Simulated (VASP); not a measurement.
# AlRh (Pm-3m) in VASP: notebook

The runs below take AlRh through single point, with r2SCAN.

All numbers are computed with VASP 6.6.1; they aren't measurements. Logs are shortened: lines on timing, memory, paths and dates and some standing lists are left out, and cuts for length are marked.

## Step 1: The cell of the first run

The structure is cubic, space group Pm-3m (No. 221). The conventional cell has a = 2.977 Å, b = 2.977 Å, c = 2.977 Å, α = 90.00°, β = 90.00°, γ = 90.00°. Al (site symmetry m-3m) has 8 Rh at 2.58 Å and 6 Al at 2.98 Å within 3.4 Å. Within 3.4 Å of Rh (site symmetry m-3m) lie 8 Al at 2.58 Å and 6 Rh at 2.98 Å.

## Step 2: Single point, r2SCAN

Contents of POSCAR:

```
AlRh
1.0
    2.9773220000      0.0000000000      0.0000000000
    0.0000000000      2.9773220000      0.0000000000
    0.0000000000      0.0000000000      2.9773220000
Al Rh
1 1
Direct
    0.0000000000      0.0000000000      0.0000000000
    0.5000000000      0.5000000000      0.5000000000
```

Contents of INCAR.step1:

```
  PREC = Accurate
  ENCUT = 550
  ISMEAR = -1
  SIGMA = 0.1
  LREAL = F
  LASPH = T
  NELM = 120
  NBANDS = 16
  GGA = PE
  ALGO = Normal
  EDIFF = 1E-5
  LWAVE = T
  LCHARG = F
  GGA_COMPAT = F
```

Contents of INCAR.step2:

```
  PREC = Accurate
  ENCUT = 550
  EDIFF = 1E-6
  ISMEAR = -1
  SIGMA = 0.1
  LREAL = F
  LASPH = T
  NELM = 120
  ALGO = Normal
  ISIF = 2
  LWAVE = F
  LCHARG = F
  METAGGA = R2SCAN
  LMIXTAU = T
  NBANDS = 16
  ISTART = 1
  GGA_COMPAT = F
```

Contents of KPOINTS:

```
regular mesh
0
Gamma
  3 3 3
```

Potentials or basis: VASP PAW PBE potentials, release 64 (Al, Rh_pv).

Command:

```console
> cat potpaw_PBE.64/Al/POTCAR potpaw_PBE.64/Rh_pv/POTCAR > POTCAR
> cp INCAR.step1 INCAR
> mpirun -np 1 vasp_std > vasp.out
> cp INCAR.step2 INCAR
> mpirun -np 1 vasp_std > vasp.out
```

OUTCAR:

```text
PREC = Accurate
   ENCUT = 550
   EDIFF = 1E-6
   ISMEAR = -1
   LREAL = F
   LASPH = T
   NELM = 120
   ISIF = 2
   METAGGA = R2SCAN
   ISTART = 1

 ion  position               nearest neighbor table
   1  0.000  0.000  0.000-   2 2.58   2 2.58   2 2.58   2 2.58   2 2.58   2 2.58   2 2.58   2 2.58

   2  0.500  0.500  0.500-   1 2.58   1 2.58   1 2.58   1 2.58   1 2.58   1 2.58   1 2.58   1 2.58

  LATTYP: Found a simple cubic cell.
 ALAT       =     2.9773220000

  Lattice vectors:

 A1 = (   2.9773220000,   0.0000000000,   0.0000000000)
 A2 = (   0.0000000000,   2.9773220000,   0.0000000000)
 A3 = (   0.0000000000,   0.0000000000,   2.9773220000)

Analysis of symmetry for initial positions (statically):
=====================================================================
 Subroutine PRICEL returns:
 Original cell was already a primitive cell.

 Routine SETGRP: Setting up the symmetry group for a
 simple cubic supercell.

 Subroutine GETGRP returns: Found 48 space group operations
 (whereof 48 operations were pure point group operations)
 out of a pool of 48 trial point group operations.

The static configuration has the point symmetry O_h .

Analysis of symmetry for dynamics (positions and initial velocities):
=====================================================================
 Subroutine PRICEL returns:
 Original cell was already a primitive cell.

 Routine SETGRP: Setting up the symmetry group for a
 simple cubic supercell.

 Subroutine GETGRP returns: Found 48 space group operations
 (whereof 48 operations were pure point group operations)
 out of a pool of 48 trial point group operations.

The dynamic configuration has the point symmetry O_h .

 Subroutine INISYM returns: Found 48 space group operations
 (whereof 48 operations are pure point group operations),
 and found     1 'primitive' translations

----------------------------------------------------------------------------------------

                                     Primitive cell

  volume of cell :      26.3923

  direct lattice vectors                    reciprocal lattice vectors
     2.977322000  0.000000000  0.000000000     0.335872304  0.000000000  0.000000000
     0.000000000  2.977322000  0.000000000     0.000000000  0.335872304  0.000000000
     0.000000000  0.000000000  2.977322000     0.000000000  0.000000000  0.335872304

  length of vectors
     2.977322000  2.977322000  2.977322000     0.335872304  0.335872304  0.335872304

  position of ions in fractional coordinates (direct lattice)
     0.000000000  0.000000000  0.000000000
[... 58 lines left out ...]
   LREAL  =      F    real-space projection
   EDIFFG = 0.1E-04   stopping-criterion for IOM
   NSW    =      0    number of steps for IOM
   IBRION =     -1    ionic relax: 0-MD 1-quasi-New 2-CG
   NFREE  =      0    steps in history (QN), initial steepest desc. (CG)
   ISIF   =      2    stress and relaxation
   ISYM   =      2    0-nonsym 1-usesym 2-fastsym
   POTIM  = 0.5000    time-step for ionic-motion
   TEBEG  =    0.0;   TEEND  =   0.0 temperature during run
   PSTRESS=    0.0 pullay stress
   NELECT =      18.0000    total number of electrons
   NUPDOWN=      -1.0000    fix difference up-down
   EMIN   =  10.00;   EMAX   =-10.00  energy-range for DOS
   EFERMI =   0.00;   METHOD = LEGACY
   ISMEAR =    -1;   SIGMA  =   0.10  broadening in eV -4-tet -1-fermi 0-gaus
   EFERMI_NEDOS =   21; number of points for ismear=-14 and -15
   IALGO  =     38    algorithm
   IMIX   =      4    mixing-type and parameters
     AMIX     =   0.40;   BMIX     =  1.00
     AMIX_MAG =   1.60;   BMIX_MAG =  1.00
  volume/ion in A,a.u.               =      13.20        89.05
  Fermi-wavevector in a.u.,A,eV,Ry     =   1.441031  2.723153 28.253438  2.076569
  Thomas-Fermi vector in A             =   2.559708
   LORBIT       =      0    0 simple, 1 ext, 2 COOP (PROOUT), +10 PAW based schemes
   METAGGA = R2SCAN    functional components
   LHFCALC =     F    Hartree Fock is set to
   AEXX    =    0.0000 exact exchange contribution
   IVDW    =     0    specifies the selected vdW correction
   LEPSILON=     F    determine dielectric tensor
   LRPA    =     F    only Hartree local field effects (RPA)
 non-spin polarized calculation
  energy-cutoff  :      550.00
  volume of cell :       26.39
 maximum number of plane-waves:       784
 NGX is ok and might be reduce to    24
   NGX = 11   NGY = 11   NGZ = 11

 number of electron      17.9999996 magnetization

 Free energy of the ion-electron system (eV)
  ---------------------------------------------------
  ext. energy  EPLUGINS =         0.00000000
  ---------------------------------------------------
  free energy    TOTEN  =       -33.51993351 eV

  energy without entropy =      -33.51992651  energy(sigma->0) =      -33.51993001

 E-fermi :  11.1899     XC(G=0): -13.6904

 val. band max:        9.9630212786   @ k =   0.3333   0.0000   0.0000
 cond. band min:      12.4870219136   @ k =   0.3333   0.0000   0.0000
 fundamental gap:      2.5240006351
 Fermi energy:        11.1899313052

 k-point     1 :       0.0000    0.0000    0.0000
  band No.  band energies     occupation
      1     -36.5724      2.00000
      2     -36.5724      2.00000
      3     -36.5724      2.00000
      4       0.1658      2.00000
      5       6.4443      2.00000
      6       6.4443      2.00000
[... 53 lines left out ...]
      3     -36.6688      2.00000
      4       4.5553      2.00000
      5       6.2760      2.00000
      6       6.2760      2.00000
[... 8 lines left out ...]
     15      20.9405      0.00000
     16      28.7662      0.00000

------------------------ aborting loop because EDIFF is reached ----------------------------------------

  FORCE on cell =-STRESS in cart. coord.  units (eV):
  Direction    XX          YY          ZZ          XY          YZ          ZX
  --------------------------------------------------------------------------------------
  -------------------------------------------------------------------------------------
  Total       -0.4023658     -0.4023658     -0.4023658      0.0000000      0.0000000      0.0000000
  in kB      -24.4261070    -24.4261070    -24.4261070      0.0000000      0.0000000      0.0000000
  external PRESSURE =     -24.4261070 kB  Pullay stress =       0.0000000 kB

 VOLUME and BASIS-vectors are now :
 -----------------------------------------------------------------------------
  energy-cutoff  :      550.00
  volume of cell :       26.39
      direct lattice vectors                 reciprocal lattice vectors
     2.977322000  0.000000000  0.000000000     0.335872304  0.000000000  0.000000000
     0.000000000  2.977322000  0.000000000     0.000000000  0.335872304  0.000000000
     0.000000000  0.000000000  2.977322000     0.000000000  0.000000000  0.335872304

 POSITION                                       TOTAL-FORCE (eV/Angst)
 -----------------------------------------------------------------------------------
      0.00000      0.00000      0.00000         0.000000      0.000000      0.000000
      1.48866      1.48866      1.48866         0.000000      0.000000      0.000000
 -----------------------------------------------------------------------------------
    total drift:                                0.000000     -0.000000     -0.000000

  FREE ENERGIE OF THE ION-ELECTRON SYSTEM (eV)
  ---------------------------------------------------
  free  energy   TOTEN  =       -33.5199335059 eV

  energy  without entropy=      -33.5199265111  energy(sigma->0) =      -33.51993001
```

Run time: 28 s. Hardware: 1 thread of Intel Xeon 8259CL, shared host; peak memory 0.14 GiB.

Results:

```
Free energy            : -33.5199 eV
Pressure               : -2.4 GPa
Band gap on the k mesh : 2.52 eV
```

Caveat: the k points lie up to 0.70 Å⁻¹ apart; the PAW data sets were made with another functional, which shifts forces and pressure a little; an odd mesh through Γ misses points on the zone boundary, where band edges can lie.

## Step 3: Single point, r2SCAN

POSCAR is that of step 2.

Contents of INCAR.step1:

```
PREC     = Accurate       # precision mode
ENCUT    = 550            # plane-wave cutoff, eV
ISMEAR   = -1             # smearing method
SIGMA    = 0.1            # smearing width, eV
LREAL    = F              # projectors in reciprocal space
LASPH    = T              # aspherical terms in the spheres
NELM     = 120            # most SCF steps
NBANDS   = 16             # bands
GGA      = PE             # functional
ALGO     = Normal         # electronic algorithm
EDIFF    = 1E-5           # SCF threshold, eV
LWAVE    = T              # write WAVECAR
LCHARG   = F              # write CHGCAR
GGA_COMPAT= F
```

Contents of INCAR.step2:

```
PREC     = Accurate       # precision mode
ENCUT    = 550            # plane-wave cutoff, eV
EDIFF    = 1E-6           # SCF threshold, eV
ISMEAR   = -1             # smearing method
SIGMA    = 0.1            # smearing width, eV
LREAL    = F              # projectors in reciprocal space
LASPH    = T              # aspherical terms in the spheres
NELM     = 120            # most SCF steps
ALGO     = Normal         # electronic algorithm
ISIF     = 2              # what is computed and relaxed
LWAVE    = F              # write WAVECAR
LCHARG   = F              # write CHGCAR
METAGGA  = R2SCAN         # meta-GGA
LMIXTAU  = T            
NBANDS   = 16             # bands
ISTART   = 1            
GGA_COMPAT= F
```

Contents of KPOINTS:

```
regular mesh
0
Gamma
  4 4 4
```

Potentials or basis: VASP PAW PBE potentials, release 64 (Al, Rh_pv).

Command:

```console
> cat potpaw_PBE.64/Al/POTCAR potpaw_PBE.64/Rh_pv/POTCAR > POTCAR
> cp INCAR.step1 INCAR
> mpirun -np 1 vasp_std > vasp.out
> cp INCAR.step2 INCAR
> mpirun -np 1 vasp_std > vasp.out
```

Run time: 44 s. Hardware: 1 thread of Intel Xeon 8259CL, shared host; peak memory 0.14 GiB.

Results (log left out):

- Free energy: -33.0686 eV
- Pressure: 2.7 GPa
- Band gap on the k mesh: zero (bands 9 and 10 overlap by 2.77 eV)

Levels at points of the mesh, in eV from the Fermi level:
| k point | band 6 | band 7 | band 8 | band 9 | band 10 | band 11 | band 12 | band 13 |
| --- | --- | --- | --- | --- | --- | --- | --- | --- |
| (0.00, 0.00, 0.00) | -5.30 | -1.93 | -1.93 | -1.93 | 5.26 | 5.26 | 5.26 | 9.80 |
| (0.50, 0.00, 0.00) | -4.53 | -3.52 | -3.52 | -1.72 | 0.26 | 6.71 | 10.33 | 10.33 |
| (0.50, 0.50, 0.00) | -3.15 | -3.15 | -2.89 | -2.89 | -0.60 | 3.58 | 4.67 | 10.48 |
| (0.50, 0.50, 0.50) | -6.39 | -0.52 | -0.52 | 2.17 | 2.82 | 2.82 | 2.82 | 6.90 |

Caveat: the k points lie up to 0.53 Å⁻¹ apart, too coarse for converged energies and pressures of a metal; the PAW data sets were made with another functional, which shifts forces and pressure a little.

## Step 4: Single point, r2SCAN

POSCAR is that of step 3.

Contents of INCAR.step1:

```
PREC     = Accurate       # precision mode
ENCUT    = 550            # plane-wave cutoff, eV
ISMEAR   = -1             # smearing method
SIGMA    = 0.1            # smearing width, eV
LREAL    = False          # projectors in reciprocal space
LASPH    = True           # aspherical terms in the spheres
NELM     = 120            # most SCF steps
NBANDS   = 16             # bands
GGA      = PE             # functional
ALGO     = Normal         # electronic algorithm
EDIFF    = 1E-5           # SCF threshold, eV
LWAVE    = True           # write WAVECAR
LCHARG   = False          # write CHGCAR
GGA_COMPAT= False
```

Contents of INCAR.step2:

```
PREC     = Accurate       # precision mode
ENCUT    = 550            # plane-wave cutoff, eV
EDIFF    = 1E-6           # SCF threshold, eV
ISMEAR   = -1             # smearing method
SIGMA    = 0.1            # smearing width, eV
LREAL    = False          # projectors in reciprocal space
LASPH    = True           # aspherical terms in the spheres
NELM     = 120            # most SCF steps
ALGO     = Normal         # electronic algorithm
ISIF     = 2              # what is computed and relaxed
LWAVE    = False          # write WAVECAR
LCHARG   = True           # write CHGCAR
METAGGA  = R2SCAN         # meta-GGA
LMIXTAU  = True         
LELF     = True           # ELF
LVHAR    = True         
NBANDS   = 16             # bands
ISTART   = 1            
GGA_COMPAT= False
```

Contents of KPOINTS:

```
regular mesh
0
Gamma
  5 5 5
```

Command:

```console
> cat potpaw_PBE.64/Al/POTCAR potpaw_PBE.64/Rh_pv/POTCAR > POTCAR
> cp INCAR.step1 INCAR
> mpirun -np 1 vasp_std > vasp.out
> cp INCAR.step2 INCAR
> mpirun -np 1 vasp_std > vasp.out
```

Run time: 40 s. Hardware: 1 thread of Intel Xeon 8259CL, shared host; peak memory 0.14 GiB.

The run converged. Its results:

* Free energy: -33.2563 eV
* Pressure: -0.1 GPa
* Band gap on the k mesh: zero (bands 9 and 10 overlap by 0.07 eV)

Levels at points of the mesh, in eV from the Fermi level:
| k point | band 5 | band 6 | band 7 | band 8 | band 9 | band 10 | band 11 | band 12 | band 13 | band 14 |
| --- | --- | --- | --- | --- | --- | --- | --- | --- | --- | --- |
| (0.00, 0.00, 0.00) | -5.27 | -5.27 | -1.92 | -1.92 | -1.92 | 5.33 | 5.33 | 5.33 | 9.86 | 9.86 |

Caveat: the k points lie up to 0.42 Å⁻¹ apart; the PAW data sets were made with another functional, which shifts forces and pressure a little.

## Step 5: Overview

```csv
k mesh,gap on the mesh (eV),pressure (GPa)
3 × 3 × 3,2.52,-2.4
4 × 4 × 4,none,2.7
5 × 5 × 5,none,-0.1
```

Alike in all rows: task single point; level r2SCAN; potentials or basis VASP PAW PBE potentials, release 64 (Al, Rh_pv); no spin polarisation; cell as given; cutoff (eV) 550; smearing fermi-dirac 0.1 eV.

Caveats: all runs use coarse meshes; the PAW data sets were made with another functional, which shifts forces and pressure a little; an odd mesh through Γ misses points on the zone boundary, where band edges can lie (at least some runs).

Absolute energies hang on the potentials; compare differences alone.

The gap in the log of VASP goes by the Fermi energy; the results here count the filled bands.